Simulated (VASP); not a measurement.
# K2SnO2 (K2SnO2 (P-1)) (P-1) in VASP: single point with r2SCAN

Aim: the single point of K2SnO2 (K2SnO2 (P-1)) with r2SCAN.

All numbers are computed with VASP 6.6.1; they aren't measurements. Logs are shortened: lines on timing, memory, paths and dates and some standing lists are left out, and cuts for length are marked.

### Step 1. The cell of the first run

The typed cell holds 20 atoms: a = 7.172 Å, b = 7.465 Å, c = 9.869 Å, α = 85.70°, β = 70.67°, γ = 61.55°.

### Step 2. Single point, r2SCAN

POSCAR reads:

```
K2SnO2
1.0
    7.1721419935     -0.0011851547     -0.0021291832
    3.5577265290      6.5631453088     -0.0062357060
    3.2688398820     -0.9208335019      9.2657557220
K Sn O
8 4 8
Direct
    0.3895215188      0.5728377416      0.8622482971
    0.9366821392      0.5440274576      0.8250416761
    0.9294552771      0.0667310365      0.8133977196
    0.2407149851      0.2559691715      0.4907196254
    0.7592850149      0.7440308285      0.5092803746
    0.0705447229      0.9332689635      0.1866022804
    0.0633178608      0.4559725424      0.1749583239
    0.6104784812      0.4271622584      0.1377517029
    0.3943557411      0.0560966255      0.8762987768
    0.6937235852      0.2962192370      0.5265679764
    0.3062764148      0.7037807630      0.4734320236
    0.6056442589      0.9439033745      0.1237012232
    0.0651981279      0.2145927437      0.9846476697
    0.5056111711      0.1878864831      0.9911949030
    0.3427398911      0.4832459989      0.6229140313
    0.7994242669      0.4030901350      0.6497798507
    0.2005757331      0.5969098650      0.3502201493
    0.6572601089      0.5167540011      0.3770859687
    0.4943888289      0.8121135169      0.0088050970
    0.9348018721      0.7854072563      0.0153523303
```

INCAR.step1 reads:

```
SYSTEM = K2SnO2
PREC     = Accurate       ! precision mode
ENCUT    = 520            ! plane-wave cutoff, eV
ISMEAR   = -1             ! smearing method
SIGMA    = 0.01           ! smearing width, eV
LREAL    = Auto         
LASPH    = .TRUE.         ! aspherical terms in the spheres
NELM     = 80             ! most SCF steps
NBANDS   = 104            ! bands
GGA      = PE             ! functional
ALGO     = Normal         ! electronic algorithm
EDIFF    = 1E-4           ! SCF threshold, eV
LWAVE    = .TRUE.         ! write WAVECAR
LCHARG   = .FALSE.        ! write CHGCAR
KPAR     = 4
```

INCAR.step2 reads:

```
SYSTEM = K2SnO2
PREC     = Accurate       ! precision mode
ENCUT    = 520            ! plane-wave cutoff, eV
EDIFF    = 1E-6           ! SCF threshold, eV
ISMEAR   = -1             ! smearing method
SIGMA    = 0.01           ! smearing width, eV
LREAL    = Auto         
LASPH    = .TRUE.         ! aspherical terms in the spheres
NELM     = 80             ! most SCF steps
ALGO     = Normal         ! electronic algorithm
ISIF     = 2              ! what is computed and relaxed
LWAVE    = .FALSE.        ! write WAVECAR
LCHARG   = .FALSE.        ! write CHGCAR
METAGGA  = R2SCAN         ! meta-GGA
LMIXTAU  = .TRUE.       
NBANDS   = 104            ! bands
ISTART   = 1            
KPAR     = 4
```

KPOINTS reads:

```
Automatic mesh
0
G
  5 4 3
  0 0 0
```

Potentials or basis: VASP PAW PBE potentials, release 64 (K_sv, Sn_d, O).

On the command line:

```sh
> cat potpaw_PBE.64/K_sv/POTCAR potpaw_PBE.64/Sn_d/POTCAR potpaw_PBE.64/O/POTCAR > POTCAR
> cp INCAR.step1 INCAR
> mpirun -np 4 vasp_std > vasp.out
> cp INCAR.step2 INCAR
> mpirun -np 4 vasp_std > vasp.out
```

OUTCAR:

```text
SYSTEM = K2SnO2
   PREC = Accurate
   ENCUT = 520
   EDIFF = 1E-6
   ISMEAR = -1
   LREAL = Auto
   LASPH = .TRUE.
   NELM = 80
   ISIF = 2
   METAGGA = R2SCAN
   ISTART = 1

 ion  position               nearest neighbor table
   1  0.390  0.573  0.862-  15 2.67  16 2.72  20 2.76  19 2.87   8 3.44  10 3.46   2 3.49   7 3.54
                             9 3.64   6 3.65   2 3.72   3 3.73
   2  0.937  0.544  0.825-  20 2.69  16 2.73  13 2.76  15 2.77  19 2.84   4 3.48   1 3.49   8 3.54
                             3 3.60  12 3.63   5 3.70   9 3.71   1 3.72   7 3.79
   3  0.929  0.067  0.813-  14 2.69  13 2.72  20 2.78  16 2.82  12 3.54   9 3.55   2 3.60   8 3.65
                            10 3.67   9 3.72   1 3.73  11 3.78
   4  0.241  0.256  0.491-  15 2.70  16 2.71  17 2.74   2 3.48  10 3.53  11 3.58   5 3.60  10 3.69
                             7 3.70
   5  0.759  0.744  0.509-  18 2.70  17 2.71  16 2.74   7 3.48  11 3.53  10 3.58   4 3.60  11 3.69
                             2 3.70
   6  0.071  0.933  0.187-  19 2.69  20 2.72  13 2.78  17 2.82   9 3.54  12 3.55   7 3.60   1 3.65
                            11 3.67  12 3.72   8 3.73  10 3.78
   7  0.063  0.456  0.175-  13 2.69  17 2.73  20 2.76  18 2.77  14 2.84   5 3.48   8 3.49   1 3.54
                             6 3.60   9 3.63   4 3.70  12 3.71   8 3.72   2 3.79
   8  0.610  0.427  0.138-  18 2.67  17 2.72  13 2.76  14 2.87   1 3.44  11 3.46   7 3.49   2 3.54
                            12 3.64   3 3.65   7 3.72   6 3.73
   9  0.394  0.056  0.876-  13 1.99  14 2.10  19 2.14  12 3.15   6 3.54   3 3.55   7 3.63   1 3.64
                             2 3.71   3 3.72
  10  0.694  0.296  0.527-  16 2.01  18 2.11  15 2.11  11 3.15   1 3.46   4 3.53   5 3.58   3 3.67
                             4 3.69   6 3.78
  11  0.306  0.704  0.473-  17 2.01  15 2.11  18 2.11  10 3.15   8 3.46   5 3.53   4 3.58   6 3.67
                             5 3.69   3 3.78
  12  0.606  0.944  0.124-  20 1.99  19 2.10  14 2.14   9 3.15   3 3.54   6 3.55   2 3.63   8 3.64
                             7 3.71   6 3.72
  13  0.065  0.215  0.985-   9 1.99   7 2.69   3 2.72   2 2.76   8 2.76   6 2.78
  14  0.506  0.188  0.991-   9 2.10  12 2.14   3 2.69   7 2.84   8 2.87
  15  0.343  0.483  0.623-  11 2.11  10 2.11   1 2.67   4 2.70   2 2.77
  16  0.799  0.403  0.650-  10 2.01   4 2.71   1 2.72   2 2.73   5 2.74   3 2.82
  17  0.201  0.597  0.350-  11 2.01   5 2.71   8 2.72   7 2.73   4 2.74   6 2.82
  18  0.657  0.517  0.377-  10 2.11  11 2.11   8 2.67   5 2.70   7 2.77
  19  0.494  0.812  0.009-  12 2.10   9 2.14   6 2.69   2 2.84   1 2.87
  20  0.935  0.785  0.015-  12 1.99   2 2.69   6 2.72   7 2.76   1 2.76   3 2.78

  Warning from LATTYP: Got some problem with cell dimensions!
  Tried to take original basis but could not verify dimensions!
  LATTYP: Found a triclinic cell.
 ALAT       =     7.4654091170
 B/A-ratio  =     1.5965672386
 C/A-ratio  =     0.9607165924
 COS(alpha) =     0.0243646141
 COS(beta)  =     0.4764164425
 COS(gamma) =     0.5642144526

  Lattice vectors:

 A1 = (  -3.5577265290,  -6.5631453088,   0.0062357060)
 A2 = (  -0.2888866470,  -7.4839788107,   9.2719914280)
 A3 = (  -7.1721419935,   0.0011851547,   0.0021291832)

Analysis of symmetry for initial positions (statically):
=====================================================================
 Subroutine PRICEL returns:
 Original cell was already a primitive cell.

 Routine SETGRP: Setting up the symmetry group for a
 triclinic supercell.

 Subroutine GETGRP returns: Found  2 space group operations
 (whereof  2 operations were pure point group operations)
 out of a pool of  2 trial point group operations.

The static configuration has the point symmetry S_2 .

Analysis of symmetry for dynamics (positions and initial velocities):
=====================================================================
 Subroutine PRICEL returns:
 Original cell was already a primitive cell.

 Routine SETGRP: Setting up the symmetry group for a
 triclinic supercell.

 Subroutine GETGRP returns: Found  2 space group operations
 (whereof  2 operations were pure point group operations)
 out of a pool of  2 trial point group operations.

The dynamic configuration has the point symmetry S_2 .

 Subroutine INISYM returns: Found  2 space group operations
 (whereof  2 operations are pure point group operations),
 and found     1 'primitive' translations

----------------------------------------------------------------------------------------

[... 61 lines left out ...]
Automatic generation of k-mesh.
 Grid dimensions read from file:
 generate k-points for:    5    4    3

 Generating k-lattice:

  Cartesian coordinates                     Fractional coordinates (reciprocal lattice)
     0.027879807 -0.015123760 -0.011338642     0.200000000  0.000000000  0.000000000
     0.000007417  0.038091066  0.003782884     0.000000000  0.250000000  0.000000000
     0.000010684  0.000028387  0.035973811     0.000000000  0.000000000  0.333333333

  Length of vectors
     0.033683476  0.038278448  0.035973824

  Shift w.r.t. Gamma in fractional coordinates (k-lattice)
     0.000000000  0.000000000  0.000000000

 Subroutine IBZKPT returns following result:
 ===========================================

 Found     31 irreducible k-points:

 Following reciprocal coordinates:
            Coordinates               Weight
  0.000000  0.000000  0.000000      1.000000
  0.200000  0.000000  0.000000      2.000000
  0.400000 -0.000000  0.000000      2.000000
  0.000000  0.250000 -0.000000      2.000000
  0.200000  0.250000  0.000000      2.000000
  0.400000  0.250000  0.000000      2.000000
[... 16 lines left out ...]
  0.200000  0.500000  0.333333      2.000000
  0.400000  0.500000  0.333333      2.000000
 [... further k-points ...]
   k-points           NKPTS =     31   k-points in BZ     NKDIM =     31   number of bands    NBANDS=    104
   number of dos      NEDOS =    301   number of ions     NIONS =     20
   total plane-waves  NPLWV = 241920
   dimension x,y,z NGX =    54 NGY =   56 NGZ =   80
   dimension x,y,z NGXF=   108 NGYF=  112 NGZF=  160
   ions per type =               8   4   8
   NGX,Y,Z   is equivalent  to a cutoff of  12.52, 12.47, 13.48 a.u.
   NGXF,Y,Z  is equivalent  to a cutoff of  25.03, 24.94, 26.95 a.u.
 SYSTEM =  K2SnO2
   PREC   = accura    normal or accurate (medium, high low for compatibility)
   ISTART =      1    job   : 0-new  1-cont  2-samecut
   ICHARG =      0    charge: 1-file 2-atom 10-const
   ISPIN  =      1    spin polarized calculation?
   LNONCOLLINEAR =      F non collinear calculations
   LSORBIT =      F    spin-orbit coupling
   LASPH  =      T    aspherical Exc in radial PAW
   ENCUT  =  520.0 eV  38.22 Ry    6.18 a.u.  13.34 13.88 18.35*2*pi/ulx,y,z
   NELM   =     80;   NELMIN=  2; NELMDL=  0     # of ELM steps
   EDIFF  = 0.1E-05   stopping-criterion for ELM
   LREAL  =      T    real-space projection
   EDIFFG = 0.1E-04   stopping-criterion for IOM
   NSW    =      0    number of steps for IOM
   IBRION =     -1    ionic relax: 0-MD 1-quasi-New 2-CG
   NFREE  =      0    steps in history (QN), initial steepest desc. (CG)
   ISIF   =      2    stress and relaxation
   ISYM   =      2    0-nonsym 1-usesym 2-fastsym
   POTIM  = 0.5000    time-step for ionic-motion
   TEBEG  =    0.0;   TEEND  =   0.0 temperature during run
   PSTRESS=    0.0 pullay stress
   NELECT =     176.0000    total number of electrons
   NUPDOWN=      -1.0000    fix difference up-down
   EMIN   =  10.00;   EMAX   =-10.00  energy-range for DOS
   EFERMI =   0.00;   METHOD = LEGACY
   ISMEAR =    -1;   SIGMA  =   0.01  broadening in eV -4-tet -1-fermi 0-gaus
   EFERMI_NEDOS =   21; number of points for ismear=-14 and -15
   IALGO  =     38    algorithm
   IMIX   =      4    mixing-type and parameters
     AMIX     =   0.40;   BMIX     =  1.00
     AMIX_MAG =   1.60;   BMIX_MAG =  1.00
  volume/ion in A,a.u.               =      21.81       147.18
  Fermi-wavevector in a.u.,A,eV,Ry     =   1.209711  2.286023 19.910781  1.463401
  Thomas-Fermi vector in A             =   2.345280
   LORBIT       =      0    0 simple, 1 ext, 2 COOP (PROOUT), +10 PAW based schemes
   METAGGA = R2SCAN    functional components
   LHFCALC =     F    Hartree Fock is set to
   AEXX    =    0.0000 exact exchange contribution
   IVDW    =     0    specifies the selected vdW correction
   LEPSILON=     F    determine dielectric tensor
   LRPA    =     F    only Hartree local field effects (RPA)
 non-spin polarized calculation
  energy-cutoff  :      520.00
  volume of cell :      436.21
 maximum number of plane-waves:     11775
 NGX is ok and might be reduce to    54
   NGX = 27   NGY = 27   NGZ = 37

 number of electron     176.0000012 magnetization

 Free energy of the ion-electron system (eV)
  ---------------------------------------------------
  ext. energy  EPLUGINS =         0.00000000
  ---------------------------------------------------
  free energy    TOTEN  =      -226.10119065 eV

  energy without entropy =     -226.10119065  energy(sigma->0) =     -226.10119065

 E-fermi :   2.2727     XC(G=0):  -9.1775

 val. band max:        2.0222721270   @ k =  -0.4000   0.5000   0.3333
 cond. band min:       3.9051053684   @ k =   0.4000   0.5000   0.3333
 fundamental gap:      1.8828332414
 Fermi energy:         2.2726530772

 k-point     1 :       0.0000    0.0000    0.0000
  band No.  band energies     occupation
      1     -29.1566      2.00000
      2     -29.1284      2.00000
      3     -29.0569      2.00000
      4     -29.0198      2.00000
      5     -28.8806      2.00000
      6     -28.8779      2.00000
[... 2461 lines left out ...]
     99       7.3677      0.00000
    100       7.6141      0.00000

 [... further k-points ...]

 [bands above 100 left out]

------------------------ aborting loop because EDIFF is reached ----------------------------------------

  FORCE on cell =-STRESS in cart. coord.  units (eV):
  Direction    XX          YY          ZZ          XY          YZ          ZX
  --------------------------------------------------------------------------------------
  -------------------------------------------------------------------------------------
  Total        1.0154569      0.6673775      0.7318722     -0.1193929      0.0548886      0.1219053
  in kB        3.7297522      2.4512639      2.6881517     -0.4385278      0.2016048      0.4477556
  external PRESSURE =       2.9563892 kB  Pullay stress =       0.0000000 kB

 VOLUME and BASIS-vectors are now :
 -----------------------------------------------------------------------------
  energy-cutoff  :      520.00
  volume of cell :      436.21
      direct lattice vectors                 reciprocal lattice vectors
     7.172141994 -0.001185155 -0.002129183     0.139399035 -0.075618799 -0.056693211
     3.557726529  6.563145309 -0.006235706     0.000029669  0.152364263  0.015131538
     3.268839882 -0.920833502  9.265755722     0.000032053  0.000085162  0.107921434

 POSITION                                       TOTAL-FORCE (eV/Angst)
 -----------------------------------------------------------------------------------
      7.65026      2.96517      7.98498         0.010335      0.002797      0.014350
     11.35045      2.80970      7.63925        -0.002476      0.000088     -0.010204
      9.56246     -0.31214      7.53435        -0.000261     -0.005908     -0.021360
      4.24119      1.22781      4.54478         0.004173     -0.023800     -0.006551
      9.75751      4.41332      4.71261        -0.004173      0.023800      0.006551
      4.43625      5.95327      1.72304         0.000261      0.005908      0.021360
[... 12 lines left out ...]
      6.46389      5.32133      0.07547        -0.048628     -0.070337      0.001859
      9.54898      5.13950      0.13536         0.086146     -0.060937     -0.067830
 -----------------------------------------------------------------------------------
    total drift:                                0.000000      0.000000      0.000000

  FREE ENERGIE OF THE ION-ELECTRON SYSTEM (eV)
  ---------------------------------------------------
  free  energy   TOTEN  =      -226.1011906528 eV

  energy  without entropy=     -226.1011906528  energy(sigma->0) =     -226.10119065
```

Wall time 41 min (4 MPI ranks of Intel Xeon Platinum 8488C (Sapphire Rapids), shared host); peak memory 1.2 GiB.

What came out:

| Item | Value |
| --- | --- |
| Free energy | -226.1012 eV |
| Pressure | 0.3 GPa |
| Largest force | 0.160 eV/Å |
| Band gap on the k mesh | 1.88 eV, indirect (least direct gap 1.89 eV) |

Forces on the atoms (eV/Å):
```
K    0.010  0.003  0.014
K   -0.002  0.000 -0.010
K    0.000 -0.006 -0.021
K    0.004 -0.024 -0.007
K   -0.004  0.024  0.007
K    0.000  0.006  0.021
K    0.002  0.000  0.010
K   -0.010 -0.003 -0.014
Sn  -0.003 -0.027 -0.152
Sn  -0.035 -0.144 -0.060
Sn   0.035  0.144  0.060
Sn   0.003  0.027  0.152
O   -0.086  0.061  0.068
O    0.049  0.070 -0.002
O   -0.052 -0.015  0.069
O    0.082  0.028  0.071
O   -0.082 -0.028 -0.071
O    0.052  0.015 -0.069
O   -0.049 -0.070  0.002
O    0.086 -0.061 -0.068
```

Levels at points of the mesh, in eV from the valence-band top:
| k point | band 84 | band 85 | band 86 | band 87 | band 88 | band 89 | band 90 | band 91 | band 92 | band 93 |
| --- | --- | --- | --- | --- | --- | --- | --- | --- | --- | --- |
| (0.00, 0.00, 0.00) | -1.50 | -1.49 | -0.83 | -0.51 | -0.11 | 2.33 | 2.92 | 3.10 | 3.51 | 3.71 |
| (0.00, 0.50, 0.00) | -1.52 | -1.24 | -1.16 | -0.55 | -0.41 | 2.56 | 2.70 | 2.84 | 2.87 | 3.83 |

Caveat: the PAW data sets were made with another functional, which shifts forces and pressure a little; spin-orbit coupling is left out, which moves the levels of the heavy elements.
